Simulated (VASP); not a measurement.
**CoSi with r2SCAN-L: from relaxation to properties**

How well does r2SCAN-L reproduce what experiment finds for CoSi? The cell is relaxed first, and properties follow on it. The steps: full relaxation (r2SCAN-L), second relaxation, density, ELF and potential (r2SCAN-L), bands along the symmetry lines (r2SCAN-L), total and projected DOS (r2SCAN-L), zone-centre phonons (r2SCAN-L) and density of states (r2SCAN-L), changed input. Left out of this account: 1 further run (core levels: core levels are not valid at this level). The start is a cell from a database of measured crystal structures.

Main program and level: VASP 6.6.1; r2SCAN-L, spin-polarised from a ferromagnetic start; plane waves and PAW (Co, Si).

The experiments to compare with:

“Chiral fermion reversal in chiral crystals” (2019, arxiv:1912.02383) reports for CoSi, cubic chiral B20 (FeSi type), by single-crystal X-ray diffraction (single crystal, 300 K): lattice constant a (cubic lattice constant a) 4.4445 Å.

The database entry behind the starting cell differs from later determinations by our own check (0.1 to 0.3 % short, probably kX units), so it need not match the best structure at ambient conditions.

### 1. The starting structure

Before any relaxation, the start is as follows. Symmetry: P2_13, No. 198, cubic system. Conventional cell: a = 4.438 Å, b = 4.438 Å, c = 4.438 Å, α = 90.00°, β = 90.00°, γ = 90.00°. Nearest to Co lie 7 Si at 2.28 to 2.47 Å. Nearest to Si lie 7 Co at 2.28 to 2.47 Å. Farther neighbours are not listed.

Structure file:

```cif
data_structure
_symmetry_space_group_name_H-M 'P2_13'
_symmetry_Int_Tables_number 198
_cell_length_a 4.4380
_cell_length_b 4.4380
_cell_length_c 4.4380
_cell_angle_alpha 90.000
_cell_angle_beta 90.000
_cell_angle_gamma 90.000
_cell_volume 87.41
loop_
_atom_site_label
_atom_site_type_symbol
_atom_site_symmetry_multiplicity
_atom_site_Wyckoff_symbol
_atom_site_fract_x
_atom_site_fract_y
_atom_site_fract_z
_atom_site_occupancy
Co1 Co 4 a 0.86000 0.64000 0.36000 1
Si1 Si 4 a 0.15700 0.34300 0.65700 1
```

### 2. Full relaxation (r2SCAN-L)

Properties are meant for the cell that this level of theory prefers, so cell and atoms are relaxed first (ISIF = 3) until forces and stress are small; EDIFFG sets the threshold.

File INCAR:

```
SYSTEM = CoSi
PREC = Accurate
ENCUT = 400
EDIFF = 1E-06
NELM = 100
ISMEAR = -1
SIGMA = 0.05
LREAL = .FALSE.
ALGO = Normal
METAGGA = R2SCANL
LASPH = .TRUE.
NBANDS = 38
ISPIN = 2
MAGMOM = 2 2 2 2 0 0 0 0
LMAXMIX = 4
LORBIT = 11
LWAVE = .FALSE.
LCHARG = .FALSE.
KPAR = 4
IBRION = 2
NSW = 60
ISIF = 3
EDIFFG = -0.01
```

File POSCAR:

```
CoSi
1.0
    4.4380000000      0.0000000000      0.0000000000
    0.0000000000      4.4380000000      0.0000000000
    0.0000000000      0.0000000000      4.4380000000
Co Si
4 4
Direct
    0.8600000000      0.6400000000      0.3600000000
    0.6400000000      0.3600000000      0.8600000000
    0.3600000000      0.8600000000      0.6400000000
    0.1400000000      0.1400000000      0.1400000000
    0.1570000000      0.3430000000      0.6570000000
    0.3430000000      0.6570000000      0.1570000000
    0.6570000000      0.1570000000      0.3430000000
    0.8430000000      0.8430000000      0.8430000000
```

File KPOINTS:

```
Automatic mesh
0
Gamma
5 5 5
0 0 0
```

PAW data sets: Co and Si (PBE family, release 64).

On the command line:

```
> mpirun -np 4 vasp_std
```

The log of the run:

```text
[banner, memory and clock lines left out]
running    4 mpi-ranks, on    1 nodes
 distrk:  each k-point on    1 cores,    4 groups
 distr:  one band on    1 cores,    1 groups

 POSCAR found type information on POSCAR CoSi
 POSCAR found :  2 types and       8 ions
|                                                                             |
|               ----> ADVICE to this user running VASP <----                  |
|                                                                             |
|     You enforced a specific xc type in the INCAR file but a different       |
|     [... a line on the potential file left out ...]
|     I HOPE YOU KNOW WHAT YOU ARE DOING!                                     |
|                                                                             |

 LDA part: xc-table for (None), standard interpolation
 POSCAR, INCAR and KPOINTS ok, starting setup
 FFT: planning ... GRIDC
 FFT: planning ... GRID_SOFT
 FFT: planning ... GRID
 WAVECAR not read
 entering main loop
       N       E                     dE             d eps       ncg     rms          rms(c)
DAV:   1     0.186973867105E+03    0.18697E+03   -0.18439E+04  1672   0.130E+03
DAV:   2    -0.154152393888E+03   -0.34113E+03   -0.32242E+03  1672   0.313E+02
DAV:   3    -0.177600264608E+03   -0.23448E+02   -0.22185E+02  1910   0.984E+01
DAV:   4    -0.178376310387E+03   -0.77605E+00   -0.77011E+00  2070   0.167E+01
DAV:   5    -0.178408610131E+03   -0.32300E-01   -0.32287E-01  2256   0.319E+00    0.373E+01
DAV:   6    -0.185230947323E+03   -0.68223E+01   -0.75720E+01  2112   0.118E+02    0.306E+01
DAV:   7    -0.174994598351E+03    0.10236E+02   -0.40116E+01  1904   0.924E+01    0.135E+01
DAV:   8    -0.175338878977E+03   -0.34428E+00   -0.37391E+00  2300   0.122E+01    0.403E+00
DAV:   9    -0.175249036695E+03    0.89842E-01   -0.36178E-01  2122   0.713E+00    0.182E+00
DAV:  10    -0.175256848101E+03   -0.78114E-02   -0.46033E-02  2384   0.191E+00    0.726E-01
DAV:  11    -0.175259034998E+03   -0.21869E-02   -0.38536E-02  1732   0.179E+00    0.327E-01
DAV:  12    -0.175261101139E+03   -0.20661E-02   -0.53664E-03  1870   0.855E-01    0.149E-01
DAV:  13    -0.175261305654E+03   -0.20451E-03   -0.12866E-03  2044   0.338E-01    0.970E-02
DAV:  14    -0.175261463767E+03   -0.15811E-03   -0.75573E-04  1756   0.243E-01    0.709E-02
DAV:  15    -0.175261731476E+03   -0.26771E-03   -0.36340E-03  1720   0.507E-01    0.165E-02
DAV:  16    -0.175261839152E+03   -0.10768E-03   -0.63775E-04  1708   0.212E-01    0.650E-03
DAV:  17    -0.175262059214E+03   -0.22006E-03   -0.19678E-03  1720   0.372E-01    0.638E-03
DAV:  18    -0.175262266654E+03   -0.20744E-03   -0.13174E-03  1696   0.305E-01    0.674E-03
DAV:  19    -0.175262072586E+03    0.19407E-03   -0.11541E-03  1696   0.286E-01    0.651E-03
DAV:  20    -0.175261739869E+03    0.33272E-03   -0.52056E-03  1684   0.610E-01    0.536E-03
DAV:  21    -0.175261437021E+03    0.30285E-03   -0.17852E-02  1684   0.113E+00    0.431E-03
DAV:  22    -0.175261441477E+03   -0.44567E-05   -0.73127E-04  1708   0.232E-01    0.333E-03
DAV:  23    -0.175261467425E+03   -0.25948E-04   -0.33218E-04  1708   0.158E-01    0.223E-03
DAV:  24    -0.175261491223E+03   -0.23798E-04   -0.21073E-04  1702   0.124E-01    0.219E-03
DAV:  25    -0.175261492745E+03   -0.15222E-05   -0.83768E-07  1196   0.811E-03    0.222E-03
DAV:  26    -0.175261492235E+03    0.51078E-06   -0.11346E-07   962   0.310E-03
   1 F= -.17526149E+03 E0= -.17525309E+03  d E =-.175261E+03  mag=     0.0004
 curvature:   0.00 expect dE= 0.000E+00 dE for cont linesearch  0.000E+00
 trial: gam= 0.00000 g(F)=  0.123E-01 g(S)=  0.132E+00 ort = 0.000E+00 (trialstep = 0.100E+01)
 search vector abs. value=  0.145E+00
 bond charge predicted
       N       E                     dE             d eps       ncg     rms          rms(c)
DAV:   1    -0.176662162520E+03   -0.14007E+01   -0.18708E+01  1840   0.486E+01    0.111E+01
DAV:   2    -0.177673812238E+03   -0.10116E+01   -0.17292E+01  1924   0.596E+01    0.111E+01
DAV:   3    -0.175283249409E+03    0.23906E+01   -0.71477E+00  1864   0.406E+01    0.218E+00
DAV:   4    -0.175277227967E+03    0.60214E-02   -0.44680E-01  1828   0.353E+00    0.116E+00
DAV:   5    -0.175264566621E+03    0.12661E-01   -0.20852E-02  2516   0.177E+00    0.567E-01
DAV:   6    -0.175263713322E+03    0.85330E-03   -0.11135E-02  2394   0.979E-01    0.297E-01
DAV:   7    -0.175263484785E+03    0.22854E-03   -0.81944E-04  2076   0.287E-01    0.101E-01
DAV:   8    -0.175263461246E+03    0.23538E-04   -0.20190E-04  1774   0.129E-01    0.127E-01
DAV:   9    -0.175263861950E+03   -0.40070E-03   -0.13069E-02  1672   0.100E+00    0.591E-02
DAV:  10    -0.175264062794E+03   -0.20084E-03   -0.16324E-03  1672   0.353E-01    0.395E-02
DAV:  11    -0.175264151351E+03   -0.88557E-04   -0.28151E-04  1684   0.147E-01    0.250E-02
DAV:  12    -0.175264492698E+03   -0.34135E-03   -0.35471E-03  1672   0.521E-01    0.120E-02
DAV:  13    -0.175264381910E+03    0.11079E-03   -0.35242E-04  1672   0.164E-01    0.118E-02
DAV:  14    -0.175263886834E+03    0.49508E-03   -0.90970E-03  1672   0.833E-01    0.169E-02
DAV:  15    -0.175263401970E+03    0.48486E-03   -0.20028E-02  1672   0.124E+00    0.218E-02
DAV:  16    -0.175263351747E+03    0.50223E-04   -0.20935E-03  1672   0.397E-01    0.178E-02
DAV:  17    -0.175263458093E+03   -0.10635E-03   -0.17607E-03  1672   0.361E-01    0.932E-03
DAV:  18    -0.175263539063E+03   -0.80970E-04   -0.55031E-04  1672   0.204E-01    0.737E-03
DAV:  19    -0.175263457092E+03    0.81971E-04   -0.58179E-04  1672   0.210E-01    0.784E-03
DAV:  20    -0.175263282097E+03    0.17500E-03   -0.37956E-03  1672   0.537E-01    0.910E-03
DAV:  21    -0.175263070738E+03    0.21136E-03   -0.26430E-02  1672   0.141E+00    0.750E-03
DAV:  22    -0.175263086391E+03   -0.15653E-04   -0.23749E-04  1696   0.137E-01    0.790E-03
DAV:  23    -0.175263096569E+03   -0.10178E-04   -0.34994E-04  1678   0.163E-01    0.508E-03
DAV:  24    -0.175263107664E+03   -0.11095E-04   -0.71010E-05  1732   0.737E-02    0.309E-03
DAV:  25    -0.175263101963E+03    0.57007E-05   -0.17540E-05  1696   0.365E-02    0.312E-03
DAV:  26    -0.175263079234E+03    0.22729E-04   -0.39440E-04  1672   0.173E-01    0.228E-03
DAV:  27    -0.175263059656E+03    0.19578E-04   -0.10223E-03  1672   0.282E-01    0.155E-03
DAV:  28    -0.175263059863E+03   -0.20726E-06   -0.22318E-04  1672   0.132E-01    0.119E-03
DAV:  29    -0.175263062179E+03   -0.23156E-05   -0.22684E-05  1684   0.425E-02    0.783E-04
DAV:  30    -0.175263064536E+03   -0.23573E-05   -0.30352E-05  1684   0.486E-02    0.718E-04
DAV:  31    -0.175263063334E+03    0.12017E-05   -0.56534E-06  1600   0.212E-02    0.751E-04
DAV:  32    -0.175263059287E+03    0.40477E-05   -0.87225E-05  1672   0.831E-02    0.848E-04
DAV:  33    -0.175263056325E+03    0.29619E-05   -0.11248E-04  1672   0.943E-02    0.831E-04
DAV:  34    -0.175263056333E+03   -0.83855E-08   -0.24838E-05  1684   0.433E-02    0.790E-04
DAV:  35    -0.175263057057E+03   -0.72348E-06   -0.53929E-06  1534   0.201E-02
   2 F= -.17526306E+03 E0= -.17525550E+03  d E =-.156482E-02  mag=    -0.0000
[...]
3 F= -.17529932E+03 E0= -.17529136E+03  d E =-.378323E-01  mag=    -0.0001
[...]
4 F= -.17531195E+03 E0= -.17530409E+03  d E =-.126286E-01  mag=    -0.0001
[...]
5 F= -.17531835E+03 E0= -.17531064E+03  d E =-.190228E-01  mag=    -0.0001
[...]
6 F= -.17531844E+03 E0= -.17531072E+03  d E =-.956134E-04  mag=    -0.0001
[...]
7 F= -.17531858E+03 E0= -.17531086E+03  d E =-.232237E-03  mag=    -0.0001
[...]
8 F= -.17531856E+03 E0= -.17531084E+03  d E =-.210988E-03  mag=    -0.0001
 curvature:  -0.36 expect dE=-0.837E-04 dE for cont linesearch -0.690E-09
 trial: gam= 0.32474 g(F)=  0.891E-04 g(S)=  0.141E-03 ort =-0.116E-05 (trialstep = 0.106E+01)
 search vector abs. value=  0.304E-03
 bond charge predicted
       N       E                     dE             d eps       ncg     rms          rms(c)
DAV:   1    -0.175319162841E+03   -0.60491E-03   -0.92888E-03  2140   0.974E-01    0.212E-01
DAV:   2    -0.175319708602E+03   -0.54576E-03   -0.71618E-03  2020   0.121E+00    0.230E-01
DAV:   3    -0.175318676984E+03    0.10316E-02   -0.27217E-03  1904   0.787E-01    0.400E-02
DAV:   4    -0.175318677206E+03   -0.22228E-06   -0.16913E-04  1792   0.840E-02    0.202E-02
DAV:   5    -0.175318674738E+03    0.24679E-05   -0.12734E-05  2280   0.397E-02    0.996E-03
DAV:   6    -0.175318680700E+03   -0.59618E-05   -0.13917E-04  1672   0.105E-01    0.595E-03
DAV:   7    -0.175318681773E+03   -0.10735E-05   -0.75219E-06  1664   0.259E-02    0.215E-03
DAV:   8    -0.175318682835E+03   -0.10613E-05   -0.32766E-06  1420   0.163E-02    0.182E-03
DAV:   9    -0.175318687142E+03   -0.43073E-05   -0.41662E-05  1672   0.570E-02    0.153E-03
DAV:  10    -0.175318692868E+03   -0.57264E-05   -0.53091E-05  1672   0.640E-02    0.114E-03
DAV:  11    -0.175318689999E+03    0.28691E-05   -0.12228E-05  1672   0.306E-02    0.112E-03
DAV:  12    -0.175318672716E+03    0.17283E-04   -0.10544E-03  1672   0.283E-01    0.886E-04
DAV:  13    -0.175318672019E+03    0.69629E-06   -0.40067E-05  1672   0.545E-02    0.884E-04
DAV:  14    -0.175318672496E+03   -0.47621E-06   -0.14587E-06  1192   0.104E-02
   9 F= -.17531867E+03 E0= -.17531099E+03  d E =-.114229E-03  mag=    -0.0002
 trial-energy change:   -0.000114  1 .order   -0.000099   -0.000245    0.000047
 step:   0.9297(harm=  0.8928)  dis= 0.00095  next Energy=  -175.318675 (dE=-0.117E-03)
 reached required accuracy - stopping structural energy minimisation
```

Elapsed: 8.6 min, on 4 MPI ranks of AMD EPYC 7R43, shared host; peak memory 0.82 GiB; 34 min of CPU time.

Lines that name or quote the potential files are left out of all logs, and their timing lines are given in words.

[end of part 1 of 7]

[Lines on the potential files, build, host, timing and source positions are cut from VASP's logs without a mark.]

[Logs are printed without paths, hosts, clocks, repeated set-up lines and the standing remarks that a program may print on its own settings, such as how far it seeks lower states.]

[Hosts, paths, dates, database ids (printed as entryN), source tags and the programs' standing remarks are cut or masked in the printed files.]

[A measured line is paired with the nearest computed mode of its activity, which favours agreement.]

[In band tables of VASP the shares of atoms and orbitals are scaled to a sum of 1 inside the atoms' spheres.]
